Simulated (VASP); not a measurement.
# LaHg (Pm-3m) in VASP: further runs, part 2 of 2

VASP 6.6.1.

### Step 3. Relaxation of the atoms, PBEsol

This run uses another cell than the first one, of 29.61 Å³/atom.

Contents of INCAR:

```
PREC = Accurate
ENCUT = 520
EDIFF = 1E-6
ISMEAR = -1
SIGMA = 0.05
LREAL = False
LASPH = True
NELM = 80
ALGO = Normal
ISIF = 2
LWAVE = False
LCHARG = False
GGA = PS
IBRION = 2
NSW = 50
EDIFFG = -0.01
```

Contents of KPOINTS:

```
regular mesh
0
Gamma
  9 9 9
```

Contents of POSCAR:

```
LaHg
1.0
    3.8979359200      0.0000000000      0.0000000000
    0.0000000000      3.8979359200      0.0000000000
    0.0000000000      0.0000000000      3.8979359200
La Hg
1 1
Direct
    0.5000000000      0.5000000000      0.5000000000
    0.0000000000      0.0000000000      0.0000000000
```

Potentials or basis: VASP PAW PBE potentials, release 64 (La, Hg).

The run is started by

```
cat potpaw_PBE.64/La/POTCAR potpaw_PBE.64/Hg/POTCAR > POTCAR
mpirun -np 1 vasp_std > vasp.out
```

OUTCAR:

```text
PREC = Accurate
   ENCUT = 520
   EDIFF = 1E-6
   ISMEAR = -1
   LREAL = False
   LASPH = True
   NELM = 80
   ISIF = 2
   GGA = PS
   IBRION = 2
   NSW = 50
   EDIFFG = -0.01

 ion  position               nearest neighbor table
   1  0.500  0.500  0.500-   2 3.38   2 3.38   2 3.38   2 3.38   2 3.38   2 3.38   2 3.38   2 3.38

   2  0.000  0.000  0.000-   1 3.38   1 3.38   1 3.38   1 3.38   1 3.38   1 3.38   1 3.38   1 3.38

  LATTYP: Found a simple cubic cell.
 ALAT       =     3.8979359200

  Lattice vectors:

 A1 = (   3.8979359200,   0.0000000000,   0.0000000000)
 A2 = (   0.0000000000,   3.8979359200,   0.0000000000)
 A3 = (   0.0000000000,   0.0000000000,   3.8979359200)

Analysis of symmetry for initial positions (statically):
=====================================================================
 Subroutine PRICEL returns:
 Original cell was already a primitive cell.

 Routine SETGRP: Setting up the symmetry group for a
 simple cubic supercell.

 Subroutine GETGRP returns: Found 48 space group operations
 (whereof 48 operations were pure point group operations)
 out of a pool of 48 trial point group operations.
[... 179 lines left out ...]
      7      -0.8274      2.00000
      8      -0.8274      2.00000
      9      -0.8274      2.00000
     10      -0.6899      2.00000
     11       6.1707      1.49464
     12       6.1707      1.49464
     13       7.6912      0.00000
     14       7.6912      0.00000
[... 401 lines left out ...]
      2     -10.8463      2.00000
      3     -10.7065      2.00000
      4     -10.3238      2.00000
      5      -1.0944      2.00000
      6      -1.0236      2.00000
      7      -0.9651      2.00000
      8      -0.9325      2.00000
      9      -0.6082      2.00000
     10       1.5540      2.00000
     11       5.2901      2.00000
     12       6.1446      1.66603
     13       7.1872      0.00000
     14       7.6302      0.00000
     15       7.7409      0.00000

 [... further k-points ...]

------------------------ aborting loop because EDIFF is reached ----------------------------------------

  FORCE on cell =-STRESS in cart. coord.  units (eV):
  Direction    XX          YY          ZZ          XY          YZ          ZX
  --------------------------------------------------------------------------------------
  -------------------------------------------------------------------------------------
  Total       -0.8589087     -0.8589087     -0.8589087      0.0000000      0.0000000     -0.0000000
  in kB      -23.2355794    -23.2355794    -23.2355794      0.0000000      0.0000000     -0.0000000
  external PRESSURE =     -23.2355794 kB  Pullay stress =       0.0000000 kB

 VOLUME and BASIS-vectors are now :
 -----------------------------------------------------------------------------
  energy-cutoff  :      520.00
  volume of cell :       59.22
      direct lattice vectors                 reciprocal lattice vectors
     3.897935920  0.000000000  0.000000000     0.256546034  0.000000000  0.000000000
     0.000000000  3.897935920  0.000000000     0.000000000  0.256546034  0.000000000
     0.000000000  0.000000000  3.897935920     0.000000000  0.000000000  0.256546034

 POSITION                                       TOTAL-FORCE (eV/Angst)
 -----------------------------------------------------------------------------------
      1.94897      1.94897      1.94897         0.000000      0.000000      0.000000
      0.00000      0.00000      0.00000         0.000000      0.000000      0.000000
 -----------------------------------------------------------------------------------
    total drift:                                0.000000     -0.000000     -0.000000

  FREE ENERGIE OF THE ION-ELECTRON SYSTEM (eV)
  ---------------------------------------------------
  free  energy   TOTEN  =        -6.9947958367 eV

  energy  without entropy=       -6.9682688920  energy(sigma->0) =       -6.98153236

 reached required accuracy - stopping structural energy minimisation
```

OSZICAR:

```text
N       E                     dE             d eps       ncg     rms          rms(c)
DAV:   1     0.209026120504E+03    0.20903E+03   -0.97404E+03  1050   0.215E+03
DAV:   2     0.272176988514E+02   -0.18181E+03   -0.17954E+03  1472   0.300E+02
DAV:   3    -0.581232999620E+01   -0.33030E+02   -0.32373E+02  1784   0.138E+02
DAV:   4    -0.739970572152E+01   -0.15874E+01   -0.15624E+01  1835   0.340E+01
DAV:   5    -0.749260749925E+01   -0.92902E-01   -0.92316E-01  1483   0.693E+00    0.405E+00
DAV:   6    -0.700076197597E+01    0.49185E+00   -0.28823E+00  1607   0.159E+01    0.294E+00
DAV:   7    -0.700336181831E+01   -0.25998E-02   -0.20834E-01  1748   0.416E+00    0.150E+00
DAV:   8    -0.699509076261E+01    0.82711E-02   -0.23110E-02  1645   0.147E+00    0.246E-01
DAV:   9    -0.699447486035E+01    0.61590E-03   -0.29009E-03  1733   0.545E-01    0.703E-02
DAV:  10    -0.699469706998E+01   -0.22221E-03   -0.11771E-03  1724   0.272E-01    0.533E-02
DAV:  11    -0.699472951343E+01   -0.32443E-04   -0.11164E-04  1787   0.696E-02    0.472E-02
DAV:  12    -0.699479625003E+01   -0.66737E-04   -0.75357E-04  1536   0.216E-01    0.256E-02
DAV:  13    -0.699479444629E+01    0.18037E-05   -0.59024E-05  1952   0.836E-02    0.889E-03
DAV:  14    -0.699479592764E+01   -0.14813E-05   -0.24527E-05  1773   0.347E-02    0.272E-03
DAV:  15    -0.699479583670E+01    0.90936E-07   -0.16641E-06  1430   0.110E-02
   1 F= -.69947958E+01 E0= -.69815324E+01  d E =-.699480E+01
```

Run time: 26 s. Hardware: 1 thread of Intel Xeon Platinum 8488C (Sapphire Rapids), shared host; peak memory 0.2 GiB.

What came out:

| Quantity | Value |
| --- | --- |
| Free energy | -6.9948 eV |
| Pressure after relaxing | -2.3 GPa |
| Band gap on the k mesh | zero (an odd number of electrons rules out a gap without spin polarisation) |

Final structure:
```
La Hg
1.0
     3.89794    0.00000    0.00000
     0.00000    3.89794    0.00000
     0.00000    0.00000    3.89794
La Hg
1 1
Direct
  0.50000 0.50000 0.50000
  0.00000 0.00000 0.00000
```

Levels at points of the mesh, in eV from the Fermi level:
| k point | band 7 | band 8 | band 9 | band 10 | band 11 | band 12 | band 13 | band 14 | band 15 |
| --- | --- | --- | --- | --- | --- | --- | --- | --- | --- |
| (0.00, 0.00, 0.00) | -7.05 | -7.05 | -7.05 | -6.91 | -0.05 | -0.05 | 1.47 | 1.47 | 1.47 |

Caveat: the relaxation stopped at its first step, so nothing moved; the PAW data sets were made with another functional, which shifts forces and pressure a little; spin-orbit coupling is left out, which moves the levels of the heavy elements.
